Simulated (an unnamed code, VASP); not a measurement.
# HfO2 in two plane-wave programs

Aim: how closely do two programs agree when they are given the same cell, functional and k mesh? Of the first pair: The structure shown is the start of the unnamed-code relaxation below; VASP solves that cell, so the two are compared at the walk's first step.

Main program and level: unnamed code; plane waves, with VASP 6.6.1 beside it; PBE.

### 1. The starting structure

The structure is tetragonal, space group P4_2/nmc (No. 137). Conventional cell: a = 3.660 Å, b = 3.660 Å, c = 5.415 Å, α = 90.00°, β = 90.00°, γ = 90.00°. Nearest to O lie 4 Hf at 2.08 to 2.50 Å. Nearest to Hf lie 8 O at 2.08 to 2.50 Å. Farther neighbours and most contacts between anions are not listed.

### 2. The unnamed code: relaxation, PBE

The unnamed code runs on its PAW soft_1 files.

The two programs are compared at the cell with which this relaxation starts, whose forces are those of its first step.

The input, input.yaml:

```yaml
crystal:
  lattice:
    - [3.6595694947, 0.0, 0.0]
    - [0.0, 3.6595694947, 0.0]
    - [0.0, 0.0, 5.4152223939]
  atoms:
    - { symbol: O, position: [0.0, 0.5, 0.6843505478] }
    - { symbol: O, position: [0.5, 0.0, 0.8156494522] }
    - { symbol: O, position: [0.5, 0.0, 0.3156494522] }
    - { symbol: O, position: [0.0, 0.5, 0.1843505478] }
    - { symbol: Hf, position: [0.5, 0.5, 0.5] }
    - { symbol: Hf, position: [0.0, 0.0, 0.0] }
kpoints:
  mp_grid: { grid: [8, 8, 4] }
hamiltonian:
  xc: pbe
  pseudopotentials: { kind: paw, paw: { folder: soft_1 } }
scf:
  occupations: { method: fixed }
output:
  forces: true
  stress: true
  eigenvalues: true
relax:
  adjacent_minimum: "off"
  f_tol: 0.001
  max_steps: 60
  cell: { stress_tol: 0.01, fix: [volume] }
```

Launch:

```
dft run input.yaml --threads 8 --pin off --max-ram 16384MiB --backend cpu --events-out ev --progress --plain --runs-dir out
```

Numbers of over 12 decimals in the logs are rounded to 6 here.

The program printed:

```text
Engine: dft, aarch64-unknown-linux-gnu
Pseudopotentials: kind: paw
Pseudopotential: O, paw, valence charge 6, recommended cutoff 420 eV (normal), soft_1/O.paw
Pseudopotential: Hf, paw, valence charge 26, recommended cutoff 420 eV (normal), soft_1/Hf.paw
Functional definition: PBE
  parameter kappa = 0.804
  parameter beta = 0.066725
  exchange = pbe_x(kappa = kappa, mu = beta*pi^2/3)
  correlation = pbe_c(beta = beta)
Crystal: 6 atoms, lattice volume = 72.523 Å³
Basis set: ecut = 420 eV, 1403 PW (Γ), exchange–correlation on 50×50×80 points (8 copies of the dense FFT grid, shifted against one another)
Bands: 46, of which v1, the nominal top of the filled ones, is band 38 counted from 1 (37 counted from 0)
Symmetry: 16 space group operations
Space group: P42/nmc (ITA 137), of the structure as read, at distance tolerance 4.2e-5 Å
k-points: 45 of 256
Non-local potential: O, projectors of the file, l = 0: 2, l = 1: 2, l = 2: 1
Non-local potential: Hf, projectors of the file, l = 0: 3, l = 1: 2, l = 2: 2, l = 3: 3
PAW form: soft (Blöchl's): semilocal exchange-correlation on the pseudo side does not see the compensation charge
PAW one-centre angular grid: O, 110 points (default); XC on 64 Gauss nodes
PAW one-centre angular grid: Hf, 590 points (default); XC on 64 Gauss nodes
Initial density: superposition of atomic densities (chi_scale 0.1, normalization cell, long waves kept (reshape's long-wave potential 0.00 eV rms))
Initial wavefunctions: pseudopotential atomic-orbital guess
Functional: x = pbe(κ = 0.804, μ = 0.219515), c = pbe(β = 0.066725)
SCF iter   1: F=—  HF=-33725.754902 eV  |F-HF|=—  |Δ(HF+E_count)|=         —  Δρ=8.60e-2  dr2=4.03e0  ethr=3.10e-3  ⟨swp⟩=3.9  Hψ=5664  notcnv=0  defer=171
preconditioner: auto → Resta (q_TF=auto, 2.750 Å⁻¹)  ε∞=4.8  [insulator: Δε(μ)=3.577 eV  Ē_g=18.961 eV  n_scr=28 (ndim 8)  ℏωp=37.0 eV  f_vac=0.006  ε∞_Penn≈4.8]
SCF iter   2: F=—  HF=-33724.873836 eV  |F-HF|=—  |Δ(HF+E_count)|=   8.81e-1  Δρ=4.07e-2  dr2=9.99e-1  ethr=3.10e-3  ⟨swp⟩=2.0  Hψ=4220  notcnv=0  defer=178
SCF iter   3: F=—  HF=-33724.653669 eV  |F-HF|=—  |Δ(HF+E_count)|=   2.20e-1  Δρ=2.16e-2  dr2=2.75e-1  ethr=1.31e-3  ⟨swp⟩=2.0  Hψ=3349  notcnv=0  defer=263
SCF iter   4: F=—  HF=-33724.597077 eV  |F-HF|=—  |Δ(HF+E_count)|=   5.66e-2  Δρ=7.17e-3  dr2=2.54e-2  ethr=3.62e-4  ⟨swp⟩=2.0  Hψ=3728  notcnv=0  defer=256
SCF iter   5: F=—  HF=-33724.615574 eV  |F-HF|=—  |Δ(HF+E_count)|=   1.85e-2  Δρ=3.32e-3  dr2=7.99e-3  ethr=3.34e-5  ⟨swp⟩=2.0  Hψ=3238  notcnv=0  defer=270
SCF iter   6: F=—  HF=-33724.613563 eV  |F-HF|=—  |Δ(HF+E_count)|=   2.01e-3  Δρ=7.09e-4  dr2=4.22e-4  ethr=1.05e-5  ⟨swp⟩=2.0  Hψ=3724  notcnv=0  defer=270
SCF iter   7: F=—  HF=-33724.614473 eV  |F-HF|=—  |Δ(HF+E_count)|=   9.10e-4  Δρ=4.56e-4  dr2=1.39e-4  ethr=5.56e-7  ⟨swp⟩=2.0  Hψ=3705  notcnv=0  defer=249
SCF iter   8: F=—  HF=-33724.614585 eV  |F-HF|=—  |Δ(HF+E_count)|=   1.12e-4  Δρ=7.90e-5  dr2=3.74e-6  ethr=1.83e-7  ⟨swp⟩=2.3  Hψ=3389  notcnv=0  defer=163
SCF iter   9: F=—  HF=-33724.614584 eV  |F-HF|=—  |Δ(HF+E_count)|=   1.31e-6  Δρ=1.15e-5  dr2=6.72e-8  ethr=1.32e-10  ⟨swp⟩=10.2  Hψ=11754  notcnv=0
SCF iter  10: F=-33724.614584 eV  HF=-33724.614584 eV  |F-HF|=3.58e-9  |Δ(HF+E_count)|=   1.74e-7  Δρ=1.78e-6  dr2=1.46e-9  ethr=8.84e-11  ⟨swp⟩=3.4  Hψ=8289  notcnv=0
SCF 1 converged in 10 iterations: F = -33724.614584 eV  dr2 = 1.46e-9
  greatest PAW one-centre occupation: 0.999 electrons in one spin orbital (limit 2), on the Hf atom at site 5 (counted from 0), in its partial waves of l = 0
relax step   1: F+E_penalty+E_count = -33724.61458421 eV  Δ(F+E_penalty+E_count) = +0.000e0 eV  max|allowed force component| = 1.155e-1 eV/Å  Δτ_max = 0.0000 Å  P = -9.587 GPa  Ω = 72.523 Å³  fix = [volume]  reactions: volume -9.587 GPa  (10 SCF iters, dr2 threshold 1.00e-7 eV, accepted)
[...]
relax step   6: F+E_penalty+E_count = -33724.62111303 eV  Δ(F+E_penalty+E_count) = +4.858e-5 eV  max|allowed force component| = 7.323e-5 eV/Å  Δτ_max = 0.0000 Å  P = -8.053 GPa  Ω = 72.523 Å³  fix = [volume]  reactions: volume -8.053 GPa  stress off target by 1.53e-2 GPa on what of the cell is left free  SCF on the basis re-selected at this cell (its energy is not comparable with the rows above)  (7 SCF iters)
[...]
relax step   7: F+E_penalty+E_count = -33724.62111407 eV  Δ(F+E_penalty+E_count) = -1.039e-6 eV  max|allowed force component| = 3.927e-6 eV/Å  Δτ_max = 0.0001 Å  P = -8.046 GPa  Ω = 72.523 Å³  energy of the carried Pulay correction = +6.822e-7 eV  fix = [volume]  reactions: volume -8.046 GPa  (4 SCF iters, dr2 threshold 5.89e-10 eV, accepted)
[...]
relax step   8: F+E_penalty+E_count = -33724.62111407 eV  Δ(F+E_penalty+E_count) = -3.638e-11 eV  max|allowed force component| = 2.435e-6 eV/Å  Δτ_max = 0.0000 Å  P = -8.046 GPa  Ω = 72.523 Å³  fix = [volume]  reactions: volume -8.046 GPa  stress off target by 5.58e-4 GPa on what of the cell is left free  SCF on the basis re-selected at this cell (its energy is not comparable with the rows above)  (6 SCF iters)
basis re-selected at this cell: Δ(F+E_penalty+E_count) = -3.638e-11 eV, ΔP = +0.000 GPa vs the last step (what re-selecting the basis moved, of the pressure what is left beyond the Pulay correction that the steps carried, after the strain that the cell walked since its last selection, with what the two solves' SCF thresholds leave and, on support functions, any second-order correction that the steps lacked; it is no  [...]
SCF converged after 6 iterations
Free energy (F): -33724.621114 eV
Harris-Foulkes:  -33724.621114 eV  (|F-HF|=1.46e-11)
Internal energy: -33724.621114 eV  (E = F + TS)
E sigma→0 (E₀):  -33724.621114 eV
Fermi energy:    12.083251 eV
--- Per-component energies (eV) ---
  E_band       = -145.580129
  E_kinetic    = 1476.973823
  E_local      = -14721.394798  (includes V_loc(G=0)·N_el)
  E_nonlocal   = 335.462198
  E_hartree    = 6964.674135
  E_xc         = -816.974168
  E_vxc        = -871.838623  (∫ρ·V_xc dr)
  E_paw        = -16047.767393  (= ΣΔE_a)
  E_vpaw       = -294.134144  (= ΣTr[D̂ρ^β])
  E_aug_tail   = 0.003151  (compensation charges beyond the density's cutoff)
  E_ewald      = -10915.598061
  E_smearing   = -0.000000  (= −TS)
  E_closure    = -0.000000  (closes the sum)
  Σ components = -33724.621114   (vs F -33724.621114, Δ=0.00e0)
--- Forces (eV/Å), atoms counted from 1 ---
  atom   1  O      0.00000000     0.00000000     0.00000243
  atom   2  O      0.00000000     0.00000000    -0.00000243
  atom   3  O      0.00000000     0.00000000    -0.00000243
  atom   4  O      0.00000000     0.00000000     0.00000243
  atom   5  Hf     0.00000000     0.00000000     0.00000000
  atom   6  Hf     0.00000000     0.00000000    -0.00000000
  max |Σ_I F_I| component: 0.00e0 eV/Å
--- Stress (GPa, compression-positive) ---
       -8.045971       0.000000       0.000000
        0.000000      -8.045971       0.000000
        0.000000       0.000000      -8.045133
  P = ⅓ Tr σ = -8.0457 GPa (-80.457 kbar)
--- Band table (eV; the first three rows and the last of 45) ---
  k-point 0: bands = [... 34 lower, 10.9332, 11.8553, 12.0375, 12.0375, 16.7785, 16.7847, 17.6128, 17.8715, ... 4 higher]
  k-point 1: bands = [... 34 lower, 10.9833, 11.0694, 12.0604, 12.0604, 16.9184, 17.0738, 17.6871, 17.9102, ... 4 higher]
  k-point 2: bands = [... 34 lower, 11.2113, 11.2113, 12.0833, 12.0833, 17.2809, 17.2809, 17.6966, 17.6966, ... 4 higher]
  k-point 44: bands = [... 34 lower, 10.4590, 10.4590, 11.8732, 11.8732, 17.6936, 17.6936, 18.4781, 18.4781, ... 4 higher]
--- Relaxed structure (6 steps of the walk, 6 accepted, 2 SCFs on fresh bases) ---
  F+E_penalty+E_count = -33724.62111407 eV   max|allowed force component| = 2.435e-6 eV/Å   (the final SCF, on the basis selected at the relaxed cell)
  cell:  # Å, volume = 72.5231 Å³
    - [3.650344, 0, 0.0]
    - [0, 3.650344, 0.0]
    - [0.0, 0.0, 5.442627]
  atoms:
    - { symbol: O, position: [0, 0.500000, 0.679952] }
    - { symbol: O, position: [0.500000, 0, 0.820048] }
    - { symbol: O, position: [0.500000, 0, 0.320048] }
    - { symbol: O, position: [0, 0.500000, 0.179952] }
    - { symbol: Hf, position: [0.500000, 0.500000, 0.500000] }
    - { symbol: Hf, position: [0, 0, 0] }
```

It took 9.8 s on 8 threads of Arm Neoverse V2, shared host; peak memory 0.56 GiB.

### 3. VASP: single point, PBE, start cell, pair 1

The same cell, functional and mesh now go to VASP, with its own data sets.

Lines of VASP's logs that name or quote its potential files are left out.

The input, INCAR:

```
SYSTEM = HfO2
PREC = Accurate
ENCUT = 520
EDIFF = 1E-06
NELM = 120
ISMEAR = 0
SIGMA = 0.01
LREAL = .FALSE.
ALGO = Normal
GGA = PE
NBANDS = 28
LASPH = .TRUE.
LORBIT = 11
LWAVE = .FALSE.
LCHARG = .FALSE.
ISIF = 2
GGA_COMPAT = .FALSE.
EFERMI = MIDGAP
KPAR = 2
```

The input, POSCAR:

```
HfO2
1.0
    3.6595690000      0.0000000000      0.0000000000
    0.0000000000      3.6595690000      0.0000000000
    0.0000000000      0.0000000000      5.4152220000
O Hf
4 2
Direct
    0.0000000000      0.5000001366      0.6843505215
    0.5000001366      0.0000000000      0.8156494785
    0.5000001366      0.0000000000      0.3156494785
    0.0000000000      0.5000001366      0.1843505215
    0.5000001366      0.5000001366      0.5000000000
    0.0000000000      0.0000000000      0.0000000000
```

The input, KPOINTS:

```
Automatic mesh
0
Gamma
8 8 4
0 0 0
```

The projector-augmented-wave data sets are O and Hf_pv (PBE family, release 64).

Launch:

```
mpirun -np 2 vasp_std
```

The program printed:

```text
[banner, memory and clock lines left out]
running    2 mpi-ranks, on    1 nodes
 distrk:  each k-point on    1 cores,    2 groups
 distr:  one band on    1 cores,    1 groups

 POSCAR found type information on POSCAR O Hf
 POSCAR found :  2 types and       6 ions
 LDA part: xc-table for (Slater+PW92), standard interpolation
 POSCAR, INCAR and KPOINTS ok, starting setup
 FFT: planning ... GRIDC
 FFT: planning ... GRID_SOFT
 FFT: planning ... GRID
 WAVECAR not read
 entering main loop
       N       E                     dE             d eps       ncg     rms          rms(c)
DAV:   1     0.250434330703E+03    0.25043E+03   -0.25243E+04  2520   0.155E+03
DAV:   2    -0.581287498476E+02   -0.30856E+03   -0.29934E+03  3236   0.375E+02
DAV:   3    -0.717265353275E+02   -0.13598E+02   -0.13558E+02  2968   0.735E+01
DAV:   4    -0.718722394125E+02   -0.14570E+00   -0.14559E+00  3448   0.847E+00
DAV:   5    -0.718735683194E+02   -0.13289E-02   -0.13287E-02  3184   0.737E-01    0.641E+01
DAV:   6    -0.607902075980E+02    0.11083E+02   -0.63522E+01  2952   0.418E+01    0.555E+01
DAV:   7    -0.605744691088E+02    0.21574E+00   -0.27224E+00  3116   0.108E+01    0.361E+01
DAV:   8    -0.605442667426E+02    0.30202E-01   -0.45833E-01  3016   0.525E+00    0.851E+00
DAV:   9    -0.605171894579E+02    0.27077E-01   -0.12338E-01  2856   0.232E+00    0.249E+00
DAV:  10    -0.605165950736E+02    0.59438E-03   -0.79614E-03  3344   0.589E-01    0.472E-02
DAV:  11    -0.605166893514E+02   -0.94278E-04   -0.45055E-04  3216   0.142E-01    0.166E-01
DAV:  12    -0.605167200759E+02   -0.30724E-04   -0.65040E-05  3184   0.475E-02    0.126E-01
DAV:  13    -0.605167222857E+02   -0.22099E-05   -0.58588E-06  2984   0.158E-02    0.128E-02
DAV:  14    -0.605167229050E+02   -0.61931E-06   -0.54124E-07  1764   0.496E-03
   1 F= -.60516723E+02 E0= -.60516723E+02  d E =0.000000E+00
```

Parts of OUTCAR (step 3):

```text
ion  position               nearest neighbor table
   1  0.000  0.500  0.684-   5 2.08   5 2.08   6 2.50   6 2.50
   2  0.500  0.000  0.816-   6 2.08   6 2.08   5 2.50   5 2.50
   3  0.500  0.000  0.316-   5 2.08   5 2.08   6 2.50   6 2.50
   4  0.000  0.500  0.184-   6 2.08   6 2.08   5 2.50   5 2.50
   5  0.500  0.500  0.500-   1 2.08   3 2.08   3 2.08   1 2.08   2 2.50   4 2.50   2 2.50   4 2.50
                             6 3.75   6 3.75   6 3.75   6 3.75   6 3.75   6 3.75   6 3.75   6 3.75
   6  0.000  0.000  0.000-   2 2.08   4 2.08   2 2.08   4 2.08   3 2.50   1 2.50   1 2.50   3 2.50
                             5 3.75   5 3.75   5 3.75   5 3.75   5 3.75   5 3.75   5 3.75   5 3.75

  LATTYP: Found a simple tetragonal cell.
 ALAT       =     3.6595690000
 C/A-ratio  =     1.4797431064

 Subroutine GETGRP returns: Found 16 space group operations
 (whereof  8 operations were pure point group operations)

The static configuration has the point symmetry D_2d.
 The point group associated with its full space group is D_4h.

 Found     45 irreducible k-points:

   k-points           NKPTS =     45   k-points in BZ     NKDIM =     45   number of bands    NBANDS=     28

   dimension x,y,z NGX =    28 NGY =   28 NGZ =   40
   dimension x,y,z NGXF=    56 NGYF=   56 NGZF=   80

   ENCUT  =  520.0 eV  38.22 Ry    6.18 a.u.   6.80  6.80 10.07*2*pi/ulx,y,z

   NELECT =      44.0000    total number of electrons

 k-points in reciprocal lattice and weights: Automatic mesh
   0.00000000  0.00000000  0.00000000       0.004
   0.12500000  0.00000000  0.00000000       0.016
   0.25000000  0.00000000  0.00000000       0.016
   0.37500000  0.00000000  0.00000000       0.016
   0.50000000  0.00000000  0.00000000       0.008
   0.12500000  0.12500000  0.00000000       0.016
   0.25000000  0.12500000  0.00000000       0.031
   0.37500000  0.12500000  0.00000000       0.031
   0.50000000  0.12500000  0.00000000       0.016
[...]
0.50000000  0.37500000  0.50000000       0.016
   0.50000000  0.50000000  0.50000000       0.004

 average (electrostatic) potential at core
       1 -70.6142       2 -70.6142       3 -70.6142       4 -70.6142       5 -38.5395
       6 -38.5395

 E-fermi :   4.9701

 k-point     1 :       0.0000    0.0000    0.0000
  band No.  band energies     occupation
    ...
     18       1.2724      2.00000
     19       1.6596      2.00000
     20       2.4783      2.00000
     21       2.6301      2.00000
     22       2.6301      2.00000
     23       7.2568      0.00000
     24       7.2572      0.00000
     25       8.1772      0.00000
     26       8.3816      0.00000
     27       8.9903      0.00000
    ...

 k-point     2 :       0.1250    0.0000    0.0000
  band No.  band energies     occupation
    ...
     18       1.1638      2.00000
     19       1.7469      2.00000
     20       2.3726      2.00000
     21       2.4888      2.00000
     22       2.5164      2.00000
     23       7.4067      0.00000
     24       7.4947      0.00000
     25       8.3863      0.00000
     26       8.4118      0.00000
     27       9.0148      0.00000
    ...

 k-point     3 :       0.2500    0.0000    0.0000
  band No.  band energies     occupation
    ...
     18       0.8618      2.00000
     19       1.8014      2.00000
     20       1.8128      2.00000
     21       2.3159      2.00000
     22       2.5735      2.00000
     23       7.6005      0.00000
     24       7.9744      0.00000
     25       8.1899      0.00000
     26       8.4114      0.00000
     27       9.5421      0.00000
    ...

  Total       -5.7630647     -5.7630647     -5.2778452      0.0000000      0.0000000     -0.0000000
  in kB     -127.3174504   -127.3174504   -116.5979967      0.0000000      0.0000000     -0.0000000
  external PRESSURE =    -123.7442992 kB  Pullay stress =       0.0000000 kB

  energy-cutoff  :      520.00
  volume of cell :       72.52
      direct lattice vectors                 reciprocal lattice vectors
     3.659569000  0.000000000  0.000000000     0.273256222  0.000000000  0.000000000
     0.000000000  3.659569000  0.000000000     0.000000000  0.273256222  0.000000000
     0.000000000  0.000000000  5.415222000     0.000000000  0.000000000  0.184664636

 POSITION                                       TOTAL-FORCE (eV/Angst)
 -----------------------------------------------------------------------------------
      0.00000      1.82978      3.70591         0.000000      0.000000     -0.178571
      1.82978      0.00000      4.41692        -0.000000      0.000000      0.178571
      1.82978      0.00000      1.70931        -0.000000      0.000000      0.178571
      0.00000      1.82978      0.99830         0.000000      0.000000     -0.178571
      1.82978      1.82978      2.70761         0.000000      0.000000      0.000000
      0.00000      0.00000      0.00000        -0.000000      0.000000      0.000000
 -----------------------------------------------------------------------------------
    total drift:                               -0.001267     -0.001267      0.000000

  FREE ENERGIE OF THE ION-ELECTRON SYSTEM (eV)
  ---------------------------------------------------
  free  energy   TOTEN  =       -60.5167229050 eV

  energy  without entropy=      -60.5167229050  energy(sigma->0) =      -60.51672291

 total charge
# of ion       s       p       d       tot
------------------------------------------
    1        1.560   3.509   0.000   5.069
    2        1.560   3.509   0.000   5.069
    3        1.560   3.509   0.000   5.069
    4        1.560   3.509   0.000   5.069
    5        0.296   6.511   1.372   8.180
    6        0.296   6.511   1.372   8.180
--------------------------------------------------
tot          6.832  27.059   2.745  36.636

[... 3 further parts left out ...]
```

The run ends at a pressure of -12.37 GPa, with forces up to 0.18 eV/Å.

### 4. Differences

Known differences besides the potentials themselves: fixed occupations in the unnamed code, narrow Gaussian smearing in VASP; the data sets hold 76 valence electrons in the unnamed code (on its PAW soft_1 files) and 44 in VASP; the cutoff is 420 eV in the unnamed code and 520 eV in VASP. Total energies have different zeros and are not compared.

Forces (eV/Å; atoms numbered as in POSCAR):

```csv
atom,"unnamed code x, y, z","VASP x, y, z"
O1,"0.000, 0.000, -0.116","0.000, 0.000, -0.179"
O2,"0.000, 0.000, 0.116","0.000, 0.000, 0.179"
O3,"0.000, 0.000, 0.116","0.000, 0.000, 0.179"
O4,"0.000, 0.000, -0.116","0.000, 0.000, -0.179"
Hf5,"0.000, 0.000, 0.000","0.000, 0.000, 0.000"
Hf6,"0.000, 0.000, 0.000","0.000, 0.000, 0.000"
```

The forces differ by 30 meV/Å r.m.s., which is 35.3 % of the r.m.s. force of 0.084 eV/Å (both taken over all components).

### 5. The unnamed code: relaxation, PBE

This run makes the geometry at which the two programs are then compared.

The structure compared here is the end of the unnamed-code relaxation.

This is the run of step 2 again, met here at its other cell.

(Continued in part 2 of 2.)

[Lines on the potential files, build, host, timing and source positions are cut from VASP's logs without a mark.]

[Logs are printed without paths, hosts, clocks, repeated set-up lines and the standing remarks that a program may print on its own settings, such as how far it seeks lower states.]

[Hosts, paths, dates, database ids (printed as entryN), source tags and the programs' standing remarks are cut or masked in the printed files.]

[VASP runs that did not converge can be left out without a line of their own.]
